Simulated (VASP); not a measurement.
# KF (Carobbiite) in VASP: notebook

The runs below take KF (Carobbiite) through single point, with PBE, r2SCAN.

Everything below comes from runs of VASP 6.6.1. Logs are shortened: lines on timing, memory, paths and dates and some standing lists are left out, and cuts for length are marked.

## (1) The cell of the first run

Symmetry: I4/mmm, No. 139, tetragonal system. Conventional cell: a = 3.833 Å, b = 3.833 Å, c = 5.448 Å, α = 90.00°, β = 90.00°, γ = 90.00°. K (site symmetry 4/mmm) has 6 F at 2.71 to 2.72 Å within 3.6 Å. F (site symmetry 4/mmm) has 6 K at 2.71 to 2.72 Å within 3.6 Å.

## (2) Single point, PBE (strain zz of +0.005)

INCAR reads:

```
SYSTEM = KF
PREC = Accurate
ENCUT = 520
EDIFF = 1E-6
ISMEAR = 0
SIGMA = 0.01
LREAL = .FALSE.
LASPH = .TRUE.
NELM = 100
ALGO = Normal
ISIF = 2
LWAVE = .FALSE.
LCHARG = .FALSE.
GGA = PE
NBANDS = 15
```

KPOINTS reads:

```
Automatic mesh
0
G
  6 6 6
  0 0 0
```

POSCAR reads:

```
KF
1.0
    0.0000000000      2.7103778045      2.7239296935
    2.7103778045      0.0000000000      2.7239296935
    2.7103778045      2.7103778045      0.0000000000
K F
1 1
Direct
    0.0000000000      0.0000000000      0.0000000000
    0.5000000000      0.5000000000      0.5000000000
```

Potentials or basis: VASP PAW PBE potentials, release 64 (K_sv, F).

Run with:

```bash
> cat potpaw_PBE.64/K_sv/POTCAR potpaw_PBE.64/F/POTCAR > POTCAR
> mpirun -np 1 vasp_std > vasp.out
```

OUTCAR:

```text
SYSTEM = KF
   PREC = Accurate
   ENCUT = 520
   EDIFF = 1E-6
   ISMEAR = 0
   LREAL = .FALSE.
   LASPH = .TRUE.
   NELM = 100
   ISIF = 2
   GGA = PE

 ion  position               nearest neighbor table
   1  0.000  0.000  0.000-   2 2.71   2 2.71   2 2.71   2 2.71   2 2.72   2 2.72
   2  0.500  0.500  0.500-   1 2.71   1 2.71   1 2.71   1 2.71   1 2.72   1 2.72

  LATTYP: Found a body centered tetragonal cell.
 ALAT       =     3.8330530503
 C/A-ratio  =     1.4212846302

  Lattice vectors:

 A1 = (  -2.7103778045,   0.0000000000,   2.7239296935)
 A2 = (   2.7103778045,   0.0000000000,   2.7239296935)
 A3 = (   0.0000000000,   2.7103778045,  -2.7239296935)

Analysis of symmetry for initial positions (statically):
=====================================================================
 Subroutine PRICEL returns:
 Original cell was already a primitive cell.

 Routine SETGRP: Setting up the symmetry group for a
 body centered tetragonal supercell.

 Subroutine GETGRP returns: Found 16 space group operations
 (whereof 16 operations were pure point group operations)
 out of a pool of 16 trial point group operations.

The static configuration has the point symmetry D_4h.

Analysis of symmetry for dynamics (positions and initial velocities):
=====================================================================
 Subroutine PRICEL returns:
 Original cell was already a primitive cell.

 Routine SETGRP: Setting up the symmetry group for a
 body centered tetragonal supercell.

 Subroutine GETGRP returns: Found 16 space group operations
 (whereof 16 operations were pure point group operations)
 out of a pool of 16 trial point group operations.

The dynamic configuration has the point symmetry D_4h.

 Subroutine INISYM returns: Found 16 space group operations
 (whereof 16 operations are pure point group operations),
 and found     1 'primitive' translations

----------------------------------------------------------------------------------------

                                     Primitive cell

  volume of cell :      40.0208

  direct lattice vectors                    reciprocal lattice vectors
     0.000000000  2.710377805  2.723929694    -0.184476127  0.184476127  0.183558335
     2.710377805  0.000000000  2.723929694     0.184476127 -0.184476127  0.183558335
     2.710377805  2.710377805  0.000000000     0.184476127  0.184476127 -0.183558335

  length of vectors
     3.842647631  3.842647631  3.833053050     0.318993018  0.318993018  0.318993018

  position of ions in fractional coordinates (direct lattice)
     0.000000000  0.000000000  0.000000000
     0.500000000  0.500000000  0.500000000

  ion indices of the primitive-cell ions
   primitive index   ion index
                 1           1
                 2           2

----------------------------------------------------------------------------------------

 KPOINTS: Automatic mesh

Automatic generation of k-mesh.
 Grid dimensions read from file:
 generate k-points for:    6    6    6

 Generating k-lattice:

  Cartesian coordinates                     Fractional coordinates (reciprocal lattice)
    -0.030746021  0.030746021  0.030593056     0.166666667 -0.000000000  0.000000000
     0.030746021 -0.030746021  0.030593056    -0.000000000  0.166666667  0.000000000
     0.030746021  0.030746021 -0.030593056     0.000000000  0.000000000  0.166666667

  Length of vectors
     0.053165503  0.053165503  0.053165503

  Shift w.r.t. Gamma in fractional coordinates (k-lattice)
     0.000000000  0.000000000  0.000000000

 Subroutine IBZKPT returns following result:
 ===========================================

 Found     30 irreducible k-points:

 Following reciprocal coordinates:
            Coordinates               Weight
  0.000000  0.000000  0.000000      1.000000
  0.166667  0.000000  0.000000      8.000000
  0.333333  0.000000  0.000000      8.000000
  0.500000  0.000000  0.000000      4.000000
  0.166667  0.166667  0.000000      2.000000
  0.333333  0.166667  0.000000      8.000000
[... 16 lines left out ...]
  0.333333  0.000000  0.333333      4.000000
  0.500000  0.000000  0.333333     16.000000
 [... further k-points ...]
   k-points           NKPTS =     30   k-points in BZ     NKDIM =     30   number of bands    NBANDS=     15
   number of dos      NEDOS =    301   number of ions     NIONS =      2
   total plane-waves  NPLWV =  27000
   dimension x,y,z NGX =    30 NGY =   30 NGZ =   30
   dimension x,y,z NGXF=    60 NGYF=   60 NGZF=   60
   ions per type =               1   1
   NGX,Y,Z   is equivalent  to a cutoff of  12.98, 12.98, 13.01 a.u.
   NGXF,Y,Z  is equivalent  to a cutoff of  25.96, 25.96, 26.02 a.u.
 SYSTEM =  KF
   PREC   = accura    normal or accurate (medium, high low for compatibility)
   ISTART =      0    job   : 0-new  1-cont  2-samecut
   ICHARG =      2    charge: 1-file 2-atom 10-const
   ISPIN  =      1    spin polarized calculation?
   LNONCOLLINEAR =      F non collinear calculations
   LSORBIT =      F    spin-orbit coupling
   LASPH  =      T    aspherical Exc in radial PAW
   ENCUT  =  520.0 eV  38.22 Ry    6.18 a.u.   7.14  7.14  7.13*2*pi/ulx,y,z
   NELM   =    100;   NELMIN=  2; NELMDL= -5     # of ELM steps
   EDIFF  = 0.1E-05   stopping-criterion for ELM
   LREAL  =      F    real-space projection
   EDIFFG = 0.1E-04   stopping-criterion for IOM
   NSW    =      0    number of steps for IOM
   IBRION =     -1    ionic relax: 0-MD 1-quasi-New 2-CG
   NFREE  =      0    steps in history (QN), initial steepest desc. (CG)
   ISIF   =      2    stress and relaxation
   ISYM   =      2    0-nonsym 1-usesym 2-fastsym
   POTIM  = 0.5000    time-step for ionic-motion
   TEBEG  =    0.0;   TEEND  =   0.0 temperature during run
   PSTRESS=    0.0 pullay stress
   NELECT =      16.0000    total number of electrons
   NUPDOWN=      -1.0000    fix difference up-down
   EMIN   =  10.00;   EMAX   =-10.00  energy-range for DOS
   EFERMI =   0.00;   METHOD = LEGACY
   ISMEAR =     0;   SIGMA  =   0.01  broadening in eV -4-tet -1-fermi 0-gaus
   EFERMI_NEDOS =   21; number of points for ismear=-14 and -15
   IALGO  =     38    algorithm
   IMIX   =      4    mixing-type and parameters
     AMIX     =   0.40;   BMIX     =  1.00
     AMIX_MAG =   1.60;   BMIX_MAG =  1.00
  volume/ion in A,a.u.               =      20.01       135.04
  Fermi-wavevector in a.u.,A,eV,Ry     =   1.206016  2.279039 19.789319  1.454474
  Thomas-Fermi vector in A             =   2.341695
   LORBIT       =      0    0 simple, 1 ext, 2 COOP (PROOUT), +10 PAW based schemes
   GGA     = PE    functional components
   LHFCALC =     F    Hartree Fock is set to
   AEXX    =    0.0000 exact exchange contribution
   IVDW    =     0    specifies the selected vdW correction
   LEPSILON=     F    determine dielectric tensor
   LRPA    =     F    only Hartree local field effects (RPA)
 non-spin polarized calculation
 Gauss-broadening in eV      SIGMA  =   0.01
  energy-cutoff  :      520.00
  volume of cell :       40.02
 maximum number of plane-waves:      1098
 NGX is ok and might be reduce to    30
   NGX = 15   NGY = 15   NGZ = 15

 number of electron      15.9999992 magnetization

 Free energy of the ion-electron system (eV)
  ---------------------------------------------------
  ext. energy  EPLUGINS =         0.00000000
  ---------------------------------------------------
  free energy    TOTEN  =        -8.29934898 eV

  energy without entropy =       -8.29934898  energy(sigma->0) =       -8.29934898

 E-fermi :  -2.8738     XC(G=0):  -8.1888

 val. band max:       -2.9249891141   @ k =   0.0000   0.0000   0.0000
 cond. band min:       2.9942172382   @ k =   0.0000   0.0000   0.0000
 fundamental gap:      5.9192063523
 Fermi energy:        -2.8738476750

 k-point     1 :       0.0000    0.0000    0.0000
  band No.  band energies     occupation
      1     -29.2012      2.00000
      2     -21.5579      2.00000
      3     -12.4852      2.00000
      4     -12.4832      2.00000
      5     -12.4832      2.00000
      6      -2.9308      2.00000
      7      -2.9250      2.00000
      8      -2.9250      2.00000
      9       2.9942      0.00000
     10       7.5983      0.00000
     11       7.6254      0.00000
     12       7.6254      0.00000
     13       9.2020      0.00000
     14       9.2490      0.00000
     15      13.6940      0.00000

 k-point     2 :       0.1667    0.0000    0.0000
  band No.  band energies     occupation
      1     -29.1825      2.00000
      2     -21.5741      2.00000
      3     -12.5467      2.00000
      4     -12.4937      2.00000
      5     -12.4912      2.00000
      6      -3.1440      2.00000
      7      -3.0078      2.00000
      8      -3.0052      2.00000
      9       3.7082      0.00000
     10       7.2349      0.00000
     11       7.9502      0.00000
     12       7.9672      0.00000
     13       9.4358      0.00000
     14       9.4812      0.00000
     15      14.8385      0.00000

 k-point     3 :       0.3333    0.0000    0.0000
  band No.  band energies     occupation
      1     -29.1449      2.00000
      2     -21.6070      2.00000
      3     -12.6705      2.00000
      4     -12.5117      2.00000
      5     -12.5070      2.00000
      6      -3.5085      2.00000
      7      -3.1611      2.00000
      8      -3.1610      2.00000
      9       5.2448      0.00000
     10       6.9545      0.00000
     11       8.6208      0.00000
     12       8.6440      0.00000
     13      10.2198      0.00000
     14      10.2495      0.00000
     15      14.2752      0.00000
[... 343 lines left out ...]
 k-point    23 :       0.3333    0.0000    0.3333
  band No.  band energies     occupation
      1     -29.1301      2.00000
      2     -21.5789      2.00000
      3     -12.7678      2.00000
      4     -12.6217      2.00000
      5     -12.6196      2.00000
      6      -3.3418      2.00000
      7      -2.9936      2.00000
      8      -2.9872      2.00000
      9       5.6544      0.00000
     10       5.7183      0.00000
     11       9.1386      0.00000
     12       9.8376      0.00000
     13       9.8447      0.00000
     14      10.0776      0.00000
     15      14.5846      0.00000

 k-point    24 :       0.5000    0.0000    0.3333
  band No.  band energies     occupation
      1     -29.1127      2.00000
      2     -21.5797      2.00000
      3     -12.8727      2.00000
      4     -12.6642      2.00000
      5     -12.6302      2.00000
      6      -3.2330      2.00000
      7      -3.1045      2.00000
      8      -3.0537      2.00000
      9       5.6583      0.00000
     10       6.8976      0.00000
     11       8.3756      0.00000
     12      10.0905      0.00000
     13      10.7756      0.00000
     14      11.2599      0.00000
     15      12.2287      0.00000

 [... further k-points ...]
[... 5 lines left out ...]
  --------------------------------------------------------------------------------------
  -------------------------------------------------------------------------------------
  Total       -0.0143854     -0.0143854     -0.0703395      0.0000000     -0.0000000     -0.0000000
  in kB       -0.5758988     -0.5758988     -2.8159441      0.0000000     -0.0000000     -0.0000000
  external PRESSURE =      -1.3225806 kB  Pullay stress =       0.0000000 kB

 VOLUME and BASIS-vectors are now :
 -----------------------------------------------------------------------------
  energy-cutoff  :      520.00
  volume of cell :       40.02
      direct lattice vectors                 reciprocal lattice vectors
     0.000000000  2.710377805  2.723929694    -0.184476127  0.184476127  0.183558335
     2.710377805  0.000000000  2.723929694     0.184476127 -0.184476127  0.183558335
     2.710377805  2.710377805  0.000000000     0.184476127  0.184476127 -0.183558335

 POSITION                                       TOTAL-FORCE (eV/Angst)
 -----------------------------------------------------------------------------------
      0.00000      0.00000      0.00000        -0.000000      0.000000      0.000000
      2.71038      2.71038      2.72393         0.000000     -0.000000     -0.000000
 -----------------------------------------------------------------------------------
    total drift:                                0.000000      0.000000      0.000000

  FREE ENERGIE OF THE ION-ELECTRON SYSTEM (eV)
  ---------------------------------------------------
  free  energy   TOTEN  =        -8.2993489841 eV

  energy  without entropy=       -8.2993489841  energy(sigma->0) =       -8.29934898
```

Wall time 19 s (1 thread of Intel Xeon Platinum 8259CL at 2.50GHz (Skylake/Cascade Lake), shared host); peak memory 0.17 GiB.

What came out:

```yaml
Free_energy: -8.2993 eV
Pressure: -0.1 GPa
Band_gap_on_the_k_mesh: 5.92 eV, direct
```

Levels at points of the mesh, in eV from the valence-band top:
```tsv
k point	band 6	band 7	band 8	band 9	band 10	band 11
(0.00, 0.00, 0.00)	-0.01	0.00	0.00	5.92	10.52	10.55
(0.50, 0.00, 0.00)	-0.74	-0.31	-0.31	8.86	10.25	11.83
(0.50, 0.50, 0.00)	-0.24	-0.07	-0.07	8.16	10.03	11.40
(0.50, 0.00, 0.50)	-0.23	-0.07	-0.07	8.15	10.04	11.45
```

Caveat: the cell differs from its parent crystal (strain zz of +0.005).

## (3) Single point, PBE (strain trig of -0.005)

INCAR reads:

```
ALGO = Normal
EDIFF = 1E-6
ENCUT = 520
GGA = PE
ISIF = 2
ISMEAR = 0
LASPH = T
LCHARG = F
LREAL = F
LWAVE = F
NBANDS = 15
NELM = 60
PREC = Accurate
SIGMA = 0.01
```

KPOINTS reads:

```
k-points
0
Gamma
  6 6 6
```

POSCAR reads:

```
KF
1.0
   -0.0271037780      2.6968259155      2.6968259155
    2.6968259155     -0.0271037780      2.6968259155
    2.6968259155      2.6968259155     -0.0271037780
K F
1 1
Direct
    0.0000000000      0.0000000000      0.0000000000
    0.5000000000      0.5000000000      0.5000000000
```

Potentials or basis: VASP PAW PBE potentials, release 64 (K_sv, F).

Run with:

```bash
> cat potpaw_PBE.64/K_sv/POTCAR potpaw_PBE.64/F/POTCAR > POTCAR
> mpirun -np 1 vasp_std > vasp.out
```

Wall time 16 s (1 thread of Intel Xeon Platinum 8259CL at 2.50GHz (Skylake/Cascade Lake), shared host); peak memory 0.16 GiB.

The run converged. Its results:

| Quantity | Value |
| --- | --- |
| Free energy | -8.2988 eV |
| Pressure | 0.0 GPa |
| Band gap on the k mesh | 5.94 eV, direct |

Stress tensor (GPa, compression positive):
```
0.01 0.13 0.13
0.13 0.01 0.13
0.13 0.13 0.01
```

Levels at points of the mesh, in eV from the valence-band top:
| k point | band 6 | band 7 | band 8 | band 9 | band 10 | band 11 |
| --- | --- | --- | --- | --- | --- | --- |
| (0.00, 0.00, 0.00) | -0.01 | -0.01 | 0.00 | 5.94 | 10.50 | 10.50 |
| (0.50, 0.00, 0.00) | -0.76 | -0.33 | -0.31 | 8.86 | 10.26 | 11.78 |
| (0.50, 0.50, 0.00) | -0.24 | -0.08 | -0.07 | 8.15 | 10.05 | 11.46 |
| (0.50, 0.50, 0.50) | -0.75 | -0.34 | -0.34 | 8.91 | 10.32 | 11.87 |

Caveat: the cell differs from its parent crystal (strain trig of -0.005).

## (4) Single point, r2SCAN

This run uses another cell than the first one, of 19.91 Å³/atom, 0.995 times its volume.

POSCAR reads:

```
KF
1.0
    0.0000000000      2.7103778045      2.7103778045
    2.7103778045      0.0000000000      2.7103778045
    2.7103778045      2.7103778045      0.0000000000
K F
1 1
Direct
    0.0000000000      0.0000000000      0.0000000000
    0.5000000000      0.5000000000      0.5000000000
```

INCAR.step1 reads:

```
SYSTEM = KF
  ALGO = Normal
  EDIFF = 1E-4
  ENCUT = 520
  GGA = PE
  ISMEAR = 0
  LASPH = .True.
  LCHARG = .False.
  LREAL = .False.
  LWAVE = .True.
  NBANDS = 15
  NELM = 100
  PREC = Accurate
  SIGMA = 0.01
```

INCAR.step2 reads:

```
SYSTEM = KF
  ALGO = Normal
  EDIFF = 1E-7
  ENCUT = 520
  ISIF = 2
  ISMEAR = 0
  ISTART = 1
  LASPH = .True.
  LCHARG = .False.
  LMIXTAU = .True.
  LREAL = .False.
  LWAVE = .False.
  METAGGA = R2SCAN
  NBANDS = 15
  NELM = 100
  PREC = Accurate
  SIGMA = 0.01
```

KPOINTS reads:

```
k-points
0
Gamma
  8 8 8
  0 0 0
```

Run with:

```bash
> cat potpaw_PBE.64/K_sv/POTCAR potpaw_PBE.64/F/POTCAR > POTCAR
> cp INCAR.step1 INCAR
> mpirun -np 1 vasp_std > vasp.out
> cp INCAR.step2 INCAR
> mpirun -np 1 vasp_std > vasp.out
```

It took 85 s on 1 thread of Intel Xeon Platinum 8259CL at 2.50GHz (Skylake/Cascade Lake), shared host; peak memory 0.18 GiB.

Results (log left out):

| Quantity | Value |
| --- | --- |
| Free energy | -14.9625 eV |
| Pressure | -1.8 GPa |
| Band gap on the k mesh | 6.61 eV, direct |

Levels at points of the mesh, in eV from the valence-band top:
```
           k point  band 5  band 6  band 7  band 8  band 9  band 10  band 11  band 12
(0.00, 0.00, 0.00)   -9.76    0.00    0.00    0.00    6.61    11.33    11.33    11.33
(0.50, 0.00, 0.00)   -9.80   -0.72   -0.30   -0.30    9.50    10.92    12.72    12.72
(0.50, 0.50, 0.00)   -9.94   -0.22   -0.06   -0.06    8.73    10.98    12.07    14.40
```

Caveat: the PAW data sets were made with another functional, which shifts forces and pressure a little. A k mesh can miss the band edges.

## (5) Summary

| level | cell | k mesh | gap on the mesh (eV) | pressure (GPa) |
| --- | --- | --- | --- | --- |
| PBE | a = 3.843, b = 3.843, c = 3.833 Å, angles 60.1, 60.1, 59.8°, 2 atoms | 6 × 6 × 6 | 5.92 | -0.1 |
| PBE | a = 3.814 Å, angles 60.7°, 2 atoms | 6 × 6 × 6 | 5.94 | 0.0 |
| r2SCAN | a = 3.833 Å, angles 60.0°, 2 atoms | 8 × 8 × 8 | 6.61 | -1.8 |

Alike in all rows: task single point; potentials or basis VASP PAW PBE potentials, release 64 (K_sv, F); no spin polarisation; cutoff (eV) 520; smearing gaussian 0.01 eV.

Caveats: the PAW data sets were made with another functional, which shifts forces and pressure a little (some runs).

Absolute energies hang on the potentials; compare differences alone.
